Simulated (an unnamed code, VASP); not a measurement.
**Cross-check of TiNi between VASP and the unnamed code**

Aim: how closely do two programs agree when they are given the same cell, functional and k mesh? The cell is taken from a series of runs on this material, whose earlier steps may have relaxed, scaled, displaced or heated it; both programs get it as it stands.

Program: the unnamed code. Level of theory: plane waves, with VASP 6.6.1 beside it; PBEsol. Results are calculated unless marked as measured.

## 1. The structure

The structure is orthorhombic, space group Cmcm (No. 63). Conventional cell: a = 5.939 Å, b = 8.399 Å, c = 4.200 Å, α = 90.00°, β = 90.00°, γ = 90.00°. Nearest to Ti lie 8 Ni at 2.55 to 2.66 Å. Nearest to Ti lie 8 Ni at 2.49 to 2.60 Å. Nearest to Ni lie 8 Ti at 2.49 to 2.66 Å and 1 Ni at 2.69 Å. Farther neighbours are not listed.

## 2. VASP: relaxation of cell and atoms, PBEsol

The relaxed volume is the usual yardstick between codes: in a stiff, nearly cubic crystal its relative difference is about their pressure difference at one cell divided by the bulk modulus.

Lines of VASP's logs that name or quote its potential files are left out.

INCAR reads:

```
SYSTEM = TiNi
PREC = Accurate
ENCUT = 600
EDIFF = 1E-07
NELM = 120
ISMEAR = 1
SIGMA = 0.15
LREAL = .FALSE.
ALGO = Normal
GGA = PS
NBANDS = 54
LASPH = .TRUE.
LORBIT = 11
LWAVE = .FALSE.
LCHARG = .FALSE.
ISIF = 3
IBRION = 2
NSW = 80
EDIFFG = -0.005
GGA_COMPAT = .FALSE.
NELMIN = 4
KPAR = 2
```

POSCAR reads:

```
TiNi
1.0
   -2.9696100000      2.9696100000      0.0000000000
   -2.9696100000     -2.9696100000     -2.9696100000
   -2.9696100000     -2.9696100000      2.9696100000
Ti Ni
4 4
Direct
    0.5000000000      0.2422619469      0.7422619469
    0.0000000000      0.0077380531      0.5077380531
    0.4999998316      0.7577379690      0.2577379690
    0.0000000000      0.4922619469      0.9922619469
    0.0000000000      0.9764278811      0.0235721189
    0.5000000000      0.7264278811      0.7735721189
    0.0000000000      0.5235721189      0.4764278811
    0.5000000000      0.2735721189      0.2264278811
```

KPOINTS reads:

```
Automatic mesh
0
Gamma
8 8 8
0 0 0
```

The projector-augmented-wave data sets are Ti_sv and Ni (PBE family, release 64).

Started as:

```sh
$ mpirun -np 2 vasp_std
```

Numbers of over 12 decimals in the logs are rounded to 6 here.

The program printed:

```text
[banner, memory and clock lines left out]
running    2 mpi-ranks, on    1 nodes
 distrk:  each k-point on    1 cores,    2 groups
 distr:  one band on    1 cores,    1 groups

 POSCAR found type information on POSCAR TiNi
 POSCAR found :  2 types and       8 ions
|                                                                             |
|               ----> ADVICE to this user running VASP <----                  |
|                                                                             |
|     You enforced a specific xc type in the INCAR file but a different       |
|     [... a line on the potential file left out ...]
|     I HOPE YOU KNOW WHAT YOU ARE DOING!                                     |
|                                                                             |

 LDA part: xc-table for (Slater+PW92), standard interpolation
 POSCAR, INCAR and KPOINTS ok, starting setup
 FFT: planning ... GRIDC
 FFT: planning ... GRID_SOFT
 FFT: planning ... GRID
 WAVECAR not read
 entering main loop
       N       E                     dE             d eps       ncg     rms          rms(c)
DAV:   1     0.105660306885E+04    0.10566E+04   -0.44786E+04 11348   0.242E+03
DAV:   2     0.753952914504E+02   -0.98121E+03   -0.96285E+03 11340   0.620E+02
DAV:   3    -0.512786116771E+02   -0.12667E+03   -0.12238E+03 14632   0.216E+02
DAV:   4    -0.701265388611E+02   -0.18848E+02   -0.18544E+02 18728   0.656E+01
DAV:   5    -0.713308511252E+02   -0.12043E+01   -0.12019E+01 17462   0.146E+01    0.286E+01
DAV:   6    -0.643881781364E+02    0.69427E+01   -0.73976E+01 14170   0.820E+01    0.177E+01
DAV:   7    -0.674446805094E+02   -0.30565E+01   -0.69364E+01 17794   0.665E+01    0.358E+01
DAV:   8    -0.609388731774E+02    0.65058E+01   -0.43440E+01 16244   0.506E+01    0.472E+00
DAV:   9    -0.608786889487E+02    0.60184E-01   -0.29818E+00 16226   0.109E+01    0.281E+00
DAV:  10    -0.608534251926E+02    0.25264E-01   -0.71551E-01 17548   0.645E+00    0.268E+00
DAV:  11    -0.608549209907E+02   -0.14958E-02   -0.34787E-01 15970   0.510E+00    0.103E+00
DAV:  12    -0.608438717952E+02    0.11049E-01   -0.69432E-02 15174   0.219E+00    0.600E-01
DAV:  13    -0.608417649197E+02    0.21069E-02   -0.12601E-02 16570   0.837E-01    0.168E-01
DAV:  14    -0.608413294203E+02    0.43550E-03   -0.17839E-03 16318   0.246E-01    0.601E-02
DAV:  15    -0.608413138278E+02    0.15593E-04   -0.13158E-04 17162   0.820E-02    0.224E-02
DAV:  16    -0.608413105215E+02    0.33063E-05   -0.13567E-05 16796   0.236E-02    0.940E-03
DAV:  17    -0.608413106386E+02   -0.11710E-06   -0.50044E-06 16752   0.191E-02    0.352E-03
DAV:  18    -0.608413106302E+02    0.83364E-08   -0.68632E-07 11908   0.768E-03
   1 F= -.60841311E+02 E0= -.60841943E+02  d E =-.608413E+02
[... from here on, the cycles between the ionic steps are left out ...]
   2 F= -.60864473E+02 E0= -.60864678E+02  d E =-.231625E-01
  12 F= -.60984829E+02 E0= -.60985386E+02  d E =-.264420E-02
  13 F= -.60985473E+02 E0= -.60986092E+02  d E =-.328848E-02
  14 F= -.60985704E+02 E0= -.60986310E+02  d E =-.230756E-03
  15 F= -.60985806E+02 E0= -.60986394E+02  d E =-.332608E-03
  16 F= -.60985942E+02 E0= -.60986525E+02  d E =-.136340E-03
  17 F= -.60985948E+02 E0= -.60986530E+02  d E =-.142343E-03
  18 F= -.60986056E+02 E0= -.60986639E+02  d E =-.107477E-03
 trial-energy change:   -0.000107  1 .order   -0.000106   -0.000132   -0.000080
 step:   1.9932(harm=  2.3853)  dis= 0.00145  next Energy=   -60.986103 (dE=-0.155E-03)
 bond charge predicted
       N       E                     dE             d eps       ncg     rms          rms(c)
DAV:   1    -0.609859854000E+02    0.70372E-04   -0.46858E-02 12354   0.193E+00    0.165E-01
DAV:   2    -0.609865577286E+02   -0.57233E-03   -0.93469E-03 14722   0.803E-01    0.213E-01
DAV:   3    -0.609862824623E+02    0.27527E-03   -0.30965E-03 15438   0.568E-01    0.119E-01
DAV:   4    -0.609861925313E+02    0.89931E-04   -0.10003E-03 18592   0.288E-01    0.730E-02
DAV:   5    -0.609861062935E+02    0.86238E-04   -0.49787E-04 16700   0.195E-01    0.179E-02
DAV:   6    -0.609861054566E+02    0.83685E-06   -0.54378E-05 16760   0.577E-02    0.900E-03
DAV:   7    -0.609861060790E+02   -0.62241E-06   -0.45740E-06 15888   0.143E-02    0.535E-03
DAV:   8    -0.609861063969E+02   -0.31788E-06   -0.82407E-07 14832   0.738E-03    0.111E-03
DAV:   9    -0.609861064030E+02   -0.60645E-08   -0.21773E-07  8462   0.410E-03
  19 F= -.60986106E+02 E0= -.60986693E+02  d E =-.158103E-03
 curvature:  -1.94 expect dE=-0.137E-04 dE for cont linesearch -0.174E-05
 trial: gam=-0.03074 g(F)=  0.573E-05 g(S)=  0.134E-05 ort = 0.149E-04 (trialstep = 0.115E+01)
 search vector abs. value=  0.639E-05
 reached required accuracy - stopping structural energy minimisation
```

Parts of OUTCAR (step 2):

```text
ion  position               nearest neighbor table
   1  0.500  0.242  0.742-   6 2.55   8 2.55   8 2.60   6 2.60   5 2.66   5 2.66   7 2.66   7 2.66
                             2 2.88   2 2.88
   2  0.000  0.008  0.508-   5 2.55   7 2.55   7 2.60   5 2.60   8 2.66   8 2.66   6 2.66   6 2.66
                             1 2.88   1 2.88
   3  0.500  0.758  0.258-   7 2.49   5 2.49   7 2.49   5 2.49   8 2.55   6 2.55   8 2.60   6 2.60

  LATTYP: Found a base centered orthorhombic cell.
 ALAT       =     5.9392200000
 B/A-ratio  =     1.4142135624
 C/A-ratio  =     0.7071067812

 Subroutine GETGRP returns: Found  8 space group operations
 (whereof  2 operations were pure point group operations)

The static configuration has the point symmetry C_1h.
 The point group associated with its full space group is D_2h.

 Found    105 irreducible k-points:

   k-points           NKPTS =    105   k-points in BZ     NKDIM =    105   number of bands    NBANDS=     54

   dimension x,y,z NGX =    36 NGY =   42 NGZ =   42
   dimension x,y,z NGXF=    72 NGYF=   84 NGZF=   84

   ENCUT  =  600.0 eV  44.10 Ry    6.64 a.u.   8.39 10.27 10.27*2*pi/ulx,y,z

   NELECT =      88.0000    total number of electrons

 k-points in reciprocal lattice and weights: Automatic mesh
   0.00000000  0.00000000  0.00000000       0.002
   0.12500000  0.00000000  0.00000000       0.004
   0.25000000  0.00000000  0.00000000       0.004
   0.37500000  0.00000000  0.00000000       0.004
   0.50000000  0.00000000  0.00000000       0.002
   0.00000000  0.12500000  0.00000000       0.008
   0.12500000  0.12500000  0.00000000       0.016
   0.25000000  0.12500000  0.00000000       0.016
   0.37500000  0.12500000  0.00000000       0.016
[...]
0.37500000  0.50000000  0.50000000       0.004
   0.50000000  0.50000000  0.50000000       0.002

 average (electrostatic) potential at core
       1 -70.9904       2 -70.9904       3 -71.1232       4 -71.1232       5 -81.7772
       6 -81.7772       7 -81.7772       8 -81.7772

 E-fermi :   9.6212

 k-point     1 :       0.0000    0.0000    0.0000
  band No.  band energies     occupation
    ...
     38       8.2598      2.00000
     39       8.3062      2.00000
     40       8.4053      2.00000
     41       8.4333      2.00000
     42       9.0345      2.00000
     43       9.7726     -0.05222
     44       9.8301     -0.06406
     45      10.0694     -0.00020
     46      10.2354     -0.00000
     47      10.3013     -0.00000
    ...

 k-point     2 :       0.1250    0.0000    0.0000
  band No.  band energies     occupation
    ...
     38       8.3069      2.00000
     39       8.3408      2.00000
     40       8.4155      2.00000
     41       8.4478      2.00000
     42       8.8348      2.00000
     43       9.8400     -0.05891
     44       9.8771     -0.03654
     45      10.0018     -0.00196
     46      10.1024     -0.00006
     47      10.1940     -0.00000
    ...

 k-point     3 :       0.2500    0.0000    0.0000
  band No.  band energies     occupation
    ...
     38       8.2068      2.00000
     39       8.3612      2.00000
     40       8.3939      2.00000
     41       8.9500      2.00000
     42       8.9859      2.00000
     43       9.7505     -0.00850
     44       9.9444     -0.00940
     45       9.9866     -0.00307
     46      10.0740     -0.00017
     47      10.0972     -0.00007
    ...

  Total        0.0011999      0.0011999     -0.0148240     -0.0002651     -0.0000000      0.0000000
  in kB        0.0184219      0.0184219     -0.2275817     -0.0040704     -0.0000000      0.0000000
  external PRESSURE =      -0.0635793 kB  Pullay stress =       0.0000000 kB

  energy-cutoff  :      600.00
  volume of cell :      104.36
      direct lattice vectors                 reciprocal lattice vectors
    -2.924078087  2.924078087 -0.000000000    -0.170994066  0.170994066  0.000000000
    -2.855374554 -2.855374554 -3.124830027    -0.087554188 -0.087554188 -0.160008703
    -2.855374554 -2.855374554  3.124830027    -0.087554188 -0.087554188  0.160008703

 POSITION                                       TOTAL-FORCE (eV/Angst)
 -----------------------------------------------------------------------------------
     -4.23587     -1.31179      1.56242        -0.001012     -0.001012      0.000000
     -1.50924     -1.50924      1.56242         0.001012      0.001012      0.000000
     -4.43977     -1.51570     -1.56242         0.002649      0.002649      0.000000
     -4.16070     -4.16070      1.56242        -0.002649     -0.002649      0.000000
     -2.80179     -2.80179     -2.90535         0.002155      0.002155      0.003514
     -5.79868     -2.87460      0.21948        -0.002155     -0.002155      0.003514
     -2.80179     -2.80179     -0.21948         0.002155      0.002155     -0.003514
     -2.94331     -0.01923     -0.21948        -0.002155     -0.002155     -0.003514
 -----------------------------------------------------------------------------------
    total drift:                               -0.001765     -0.000022      0.000000

  FREE ENERGIE OF THE ION-ELECTRON SYSTEM (eV)
  ---------------------------------------------------
  free  energy   TOTEN  =       -60.9861064030 eV

  energy  without entropy=      -60.9878647819  energy(sigma->0) =      -60.98669253

 reached required accuracy - stopping structural energy minimisation

 total charge
# of ion       s       p       d       tot
------------------------------------------
    1        2.244   6.155   1.899  10.297
    2        2.244   6.155   1.899  10.297
    3        2.251   6.184   1.901  10.336
    4        2.251   6.184   1.901  10.336
    5        0.590   0.516   8.323   9.429
    6        0.590   0.516   8.323   9.429
    7        0.590   0.516   8.323   9.429
    8        0.590   0.516   8.323   9.429
--------------------------------------------------
tot         11.348  26.741  40.893  78.982

[... 3 further parts left out ...]
```

[end of part 1 of 2]

[Lines on the potential files, build, host, timing and source positions are cut from VASP's logs without a mark.]

[Logs are printed without paths, hosts, clocks, repeated set-up lines and the standing remarks that a program may print on its own settings, such as how far it seeks lower states.]

[Hosts, paths, dates, database ids (printed as entryN), source tags and the programs' standing remarks are cut or masked in the printed files.]

[VASP runs that did not converge can be left out without a line of their own.]
